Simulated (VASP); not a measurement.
# LuPd in VASP: a series of runs

Runs on LuPd. Level: LDA. Tasks: single point.

Program: VASP 6.6.1. These are calculated values, not measurements. Logs are shortened: lines on timing, memory, paths and dates and some standing lists are left out, and cuts for length are marked.

## Step 1: The cell of the first run

It takes space group Pm-3m (No. 221, cubic). Conventional cell: a = 3.415 Å, b = 3.415 Å, c = 3.415 Å, α = 90.00°, β = 90.00°, γ = 90.00°. Within 3.9 Å of Lu (site symmetry m-3m) lie 8 Pd at 2.96 Å and 6 Lu at 3.42 Å. Within 3.9 Å of Pd (site symmetry m-3m) lie 8 Lu at 2.96 Å and 6 Pd at 3.42 Å.

## Step 2: Single point, LDA

Input file INCAR:

```
  PREC = Accurate
  ENCUT = 520
  EDIFF = 1E-6
  ISMEAR = 0
  SIGMA = 0.1
  LREAL = False
  LASPH = True
  NELM = 100
  ALGO = Normal
  ISIF = 2
  LWAVE = False
  LCHARG = False
  GGA = CA
  NBANDS = 24
```

Input file KPOINTS:

```
regular mesh
0
Gamma
  7 7 7
```

Input file POSCAR:

```
LuPd
1.0
    3.4150000000      0.0000000000      0.0000000000
    0.0000000000      3.4150000000      0.0000000000
    0.0000000000      0.0000000000      3.4150000000
Lu Pd
1 1
Direct
    0.0000000000      0.0000000000      0.0000000000
    0.5000000000      0.5000000000      0.5000000000
```

Potentials or basis: VASP PAW PBE potentials, release 64 (Lu, Pd).

Launch:

```
$ cat potpaw_PBE.64/Lu/POTCAR potpaw_PBE.64/Pd/POTCAR > POTCAR
$ mpirun -np 1 vasp_std > vasp.out
```

OUTCAR:

```text
PREC = Accurate
   ENCUT = 520
   EDIFF = 1E-6
   ISMEAR = 0
   LREAL = False
   LASPH = True
   NELM = 100
   ISIF = 2
   GGA = CA

 ion  position               nearest neighbor table
   1  0.000  0.000  0.000-   2 2.96   2 2.96   2 2.96   2 2.96   2 2.96   2 2.96   2 2.96   2 2.96

   2  0.500  0.500  0.500-   1 2.96   1 2.96   1 2.96   1 2.96   1 2.96   1 2.96   1 2.96   1 2.96

  LATTYP: Found a simple cubic cell.
 ALAT       =     3.4150000000

  Lattice vectors:

 A1 = (   3.4150000000,   0.0000000000,   0.0000000000)
 A2 = (   0.0000000000,   3.4150000000,   0.0000000000)
 A3 = (   0.0000000000,   0.0000000000,   3.4150000000)

Analysis of symmetry for initial positions (statically):
=====================================================================
 Subroutine PRICEL returns:
 Original cell was already a primitive cell.

 Routine SETGRP: Setting up the symmetry group for a
 simple cubic supercell.

 Subroutine GETGRP returns: Found 48 space group operations
 (whereof 48 operations were pure point group operations)
 out of a pool of 48 trial point group operations.

The static configuration has the point symmetry O_h .

Analysis of symmetry for dynamics (positions and initial velocities):
=====================================================================
 Subroutine PRICEL returns:
 Original cell was already a primitive cell.

 Routine SETGRP: Setting up the symmetry group for a
 simple cubic supercell.

 Subroutine GETGRP returns: Found 48 space group operations
 (whereof 48 operations were pure point group operations)
 out of a pool of 48 trial point group operations.

The dynamic configuration has the point symmetry O_h .

 Subroutine INISYM returns: Found 48 space group operations
 (whereof 48 operations are pure point group operations),
 and found     1 'primitive' translations

----------------------------------------------------------------------------------------

                                     Primitive cell

  volume of cell :      39.8265

  direct lattice vectors                    reciprocal lattice vectors
     3.415000000  0.000000000  0.000000000     0.292825769  0.000000000  0.000000000
     0.000000000  3.415000000  0.000000000     0.000000000  0.292825769  0.000000000
     0.000000000  0.000000000  3.415000000     0.000000000  0.000000000  0.292825769

  length of vectors
     3.415000000  3.415000000  3.415000000     0.292825769  0.292825769  0.292825769

  position of ions in fractional coordinates (direct lattice)
     0.000000000  0.000000000  0.000000000
     0.500000000  0.500000000  0.500000000

  ion indices of the primitive-cell ions
   primitive index   ion index
                 1           1
                 2           2

----------------------------------------------------------------------------------------

 KPOINTS: regular mesh

Automatic generation of k-mesh.
 Grid dimensions read from file:
 generate k-points for:    7    7    7

 Generating k-lattice:

  Cartesian coordinates                     Fractional coordinates (reciprocal lattice)
     0.041832253  0.000000000  0.000000000     0.142857143  0.000000000  0.000000000
     0.000000000  0.041832253  0.000000000     0.000000000  0.142857143  0.000000000
     0.000000000  0.000000000  0.041832253     0.000000000  0.000000000  0.142857143

  Length of vectors
     0.041832253  0.041832253  0.041832253

  Shift w.r.t. Gamma in fractional coordinates (k-lattice)
     0.000000000  0.000000000  0.000000000

 Subroutine IBZKPT returns following result:
 ===========================================

 Found     20 irreducible k-points:

 Following reciprocal coordinates:
            Coordinates               Weight
  0.000000  0.000000  0.000000      1.000000
  0.142857  0.000000  0.000000      6.000000
  0.285714  0.000000  0.000000      6.000000
  0.428571  0.000000  0.000000      6.000000
  0.142857  0.142857  0.000000     12.000000
  0.285714  0.142857  0.000000     24.000000
[... 12 lines left out ...]
  0.428571  0.428571  0.285714     24.000000
  0.428571  0.428571  0.428571      8.000000
   k-points           NKPTS =     20   k-points in BZ     NKDIM =     20   number of bands    NBANDS=     24
   number of dos      NEDOS =    301   number of ions     NIONS =      2
   total plane-waves  NPLWV =  21952
   dimension x,y,z NGX =    28 NGY =   28 NGZ =   28
   dimension x,y,z NGXF=    56 NGYF=   56 NGZF=   56
   ions per type =               1   1
   NGX,Y,Z   is equivalent  to a cutoff of  13.63, 13.63, 13.63 a.u.
   NGXF,Y,Z  is equivalent  to a cutoff of  27.26, 27.26, 27.26 a.u.
 SYSTEM =  unknown system
   PREC   = accura    normal or accurate (medium, high low for compatibility)
   ISTART =      0    job   : 0-new  1-cont  2-samecut
   ICHARG =      2    charge: 1-file 2-atom 10-const
   ISPIN  =      1    spin polarized calculation?
   LNONCOLLINEAR =      F non collinear calculations
   LSORBIT =      F    spin-orbit coupling
   LASPH  =      T    aspherical Exc in radial PAW
   ENCUT  =  520.0 eV  38.22 Ry    6.18 a.u.   6.35  6.35  6.35*2*pi/ulx,y,z
   NELM   =    100;   NELMIN=  2; NELMDL= -5     # of ELM steps
   EDIFF  = 0.1E-05   stopping-criterion for ELM
   LREAL  =      F    real-space projection
[... 7 lines left out ...]
   TEBEG  =    0.0;   TEEND  =   0.0 temperature during run
   PSTRESS=    0.0 pullay stress
   NELECT =      35.0000    total number of electrons
   NUPDOWN=      -1.0000    fix difference up-down
   EMIN   =  10.00;   EMAX   =-10.00  energy-range for DOS
   EFERMI =   0.00;   METHOD = LEGACY
   ISMEAR =     0;   SIGMA  =   0.10  broadening in eV -4-tet -1-fermi 0-gaus
   EFERMI_NEDOS =   21; number of points for ismear=-14 and -15
   IALGO  =     38    algorithm
   IMIX   =      4    mixing-type and parameters
     AMIX     =   0.40;   BMIX     =  1.00
     AMIX_MAG =   1.60;   BMIX_MAG =  1.00
  volume/ion in A,a.u.               =      19.91       134.38
  Fermi-wavevector in a.u.,A,eV,Ry     =   1.568099  2.963277 33.455834  2.458934
  Thomas-Fermi vector in A             =   2.670181
   LORBIT       =      0    0 simple, 1 ext, 2 COOP (PROOUT), +10 PAW based schemes
   GGA     = CA    functional components
   LHFCALC =     F    Hartree Fock is set to
   AEXX    =    0.0000 exact exchange contribution
   IVDW    =     0    specifies the selected vdW correction
   LEPSILON=     F    determine dielectric tensor
   LRPA    =     F    only Hartree local field effects (RPA)
 non-spin polarized calculation
 Gauss-broadening in eV      SIGMA  =   0.10
  energy-cutoff  :      520.00
  volume of cell :       39.83
 maximum number of plane-waves:      1084
 NGX is ok and might be reduce to    28
   NGX = 13   NGY = 13   NGZ = 13

 number of electron      35.0000009 magnetization

 Free energy of the ion-electron system (eV)
  ---------------------------------------------------
  ext. energy  EPLUGINS =         0.00000000
  ---------------------------------------------------
  free energy    TOTEN  =       -13.49109554 eV

  energy without entropy =      -13.47699269  energy(sigma->0) =      -13.48404411

 E-fermi :   5.3358     XC(G=0): -12.4199

 val. band max:        5.3238874263   @ k =   0.4286   0.2857   0.2857
 cond. band min:       5.3948559040   @ k =   0.4286   0.4286   0.2857
 fundamental gap:      0.0709684778
 Fermi energy:         5.3358471436

 k-point     1 :       0.0000    0.0000    0.0000
  band No.  band energies     occupation
      1     -50.4706      2.00000
      2     -21.2130      2.00000
      3     -21.2130      2.00000
      4     -21.2130      2.00000
      5      -1.5924      2.00000
      6       0.4772      2.00000
[... 16 lines left out ...]
     23      12.7569      0.00000
     24      12.7569      0.00000

 k-point     2 :       0.1429    0.0000    0.0000
  band No.  band energies     occupation
      1     -50.4682      2.00000
      2     -21.2766      2.00000
      3     -21.2089      2.00000
      4     -21.2089      2.00000
      5      -1.2175      2.00000
      6       0.4272      2.00000
[... 16 lines left out ...]
     23      11.7375      0.00000
     24      14.4074      0.00000

 k-point     3 :       0.2857    0.0000    0.0000
  band No.  band energies     occupation
      1     -50.4629      2.00000
      2     -21.4165      2.00000
      3     -21.1998      2.00000
      4     -21.1998      2.00000
      5      -0.1909      2.00000
      6       0.3631      2.00000
[... 16 lines left out ...]
     23      11.0686      0.00000
     24      16.7890      0.00000

 k-point     4 :       0.4286    0.0000    0.0000
  band No.  band energies     occupation
      1     -50.4585      2.00000
      2     -21.5258      2.00000
      3     -21.1925      2.00000
      4     -21.1925      2.00000
      5       0.3310      2.00000
      6       0.4256      2.00000
[... 16 lines left out ...]
     23      11.8739      0.00000
     24      18.0677      0.00000

 k-point     5 :       0.1429    0.1429    0.0000
  band No.  band energies     occupation
      1     -50.4659      2.00000
      2     -21.2765      2.00000
      3     -21.2662      2.00000
      4     -21.2045      2.00000
      5      -0.8685      2.00000
      6       0.4188      2.00000
[... 16 lines left out ...]
     23      12.6183      0.00000
     24      13.7206      0.00000

 k-point     6 :       0.2857    0.1429    0.0000
  band No.  band energies     occupation
      1     -50.4606      2.00000
      2     -21.4090      2.00000
      3     -21.2593      2.00000
      4     -21.1945      2.00000
      5       0.0507      2.00000
      6       0.3833      2.00000
[... 16 lines left out ...]
     23      11.7540      0.00000
     24      15.2228      0.00000
[... 271 lines left out ...]
 k-point    17 :       0.2857    0.2857    0.2857
  band No.  band energies     occupation
      1     -50.4482      2.00000
      2     -21.3760      2.00000
      3     -21.3690      2.00000
      4     -21.3690      2.00000
      5       0.4179      2.00000
      6       0.4636      2.00000
[... 16 lines left out ...]
     23      14.1404      0.00000
     24      15.4363      0.00000

 k-point    18 :       0.4286    0.2857    0.2857
  band No.  band energies     occupation
      1     -50.4441      2.00000
      2     -21.4730      2.00000
      3     -21.3609      2.00000
      4     -21.3596      2.00000
      5       0.4437      2.00000
      6       0.4561      2.00000
[... 16 lines left out ...]
     23      13.3869      0.00000
     24      13.7684      0.00000

 k-point    19 :       0.4286    0.4286    0.2857
  band No.  band energies     occupation
      1     -50.4400      2.00000
      2     -21.4616      2.00000
      3     -21.4606      2.00000
      4     -21.3507      2.00000
      5       0.4582      2.00000
      6       0.4616      2.00000
[... 16 lines left out ...]
     23      12.4031      0.00000
     24      13.4959      0.00000

 k-point    20 :       0.4286    0.4286    0.4286
  band No.  band energies     occupation
      1     -50.4360      2.00000
      2     -21.4524      2.00000
      3     -21.4524      2.00000
      4     -21.4520      2.00000
      5       0.4527      2.00000
      6       0.4700      2.00000
[... 16 lines left out ...]
     23      11.9029      0.00000
     24      14.3526      0.00000

------------------------ aborting loop because EDIFF is reached ----------------------------------------

  FORCE on cell =-STRESS in cart. coord.  units (eV):
  Direction    XX          YY          ZZ          XY          YZ          ZX
  --------------------------------------------------------------------------------------
  -------------------------------------------------------------------------------------
  Total       -1.3071436     -1.3071436     -1.3071436      0.0000000      0.0000000     -0.0000000
  in kB      -52.5849871    -52.5849871    -52.5849871      0.0000000      0.0000000     -0.0000000
  external PRESSURE =     -52.5849871 kB  Pullay stress =       0.0000000 kB

 VOLUME and BASIS-vectors are now :
 -----------------------------------------------------------------------------
  energy-cutoff  :      520.00
  volume of cell :       39.83
      direct lattice vectors                 reciprocal lattice vectors
     3.415000000  0.000000000  0.000000000     0.292825769  0.000000000  0.000000000
     0.000000000  3.415000000  0.000000000     0.000000000  0.292825769  0.000000000
     0.000000000  0.000000000  3.415000000     0.000000000  0.000000000  0.292825769

 POSITION                                       TOTAL-FORCE (eV/Angst)
 -----------------------------------------------------------------------------------
      0.00000      0.00000      0.00000         0.000000      0.000000      0.000000
      1.70750      1.70750      1.70750         0.000000      0.000000      0.000000
 -----------------------------------------------------------------------------------
    total drift:                               -0.000000      0.000000      0.000000

  FREE ENERGIE OF THE ION-ELECTRON SYSTEM (eV)
  ---------------------------------------------------
  free  energy   TOTEN  =       -13.4910955370 eV

  energy  without entropy=      -13.4769926876  energy(sigma->0) =      -13.48404411
```

Run time: 19 s. Hardware: 1 thread of AMD EPYC 7R13 (Zen 3), shared host; peak memory 0.13 GiB.

What came out:

```
Free energy            : -13.4911 eV
Pressure               : -5.3 GPa
Band gap on the k mesh : zero (an odd number of electrons rules out a gap without spin polarisation)
```

Caveat: the cell stands under tension; the PAW data sets were made with another functional, which shifts forces and pressure a little; spin-orbit coupling is left out, which moves the levels of the heavy elements.

(Continued in part 2 of 2.)
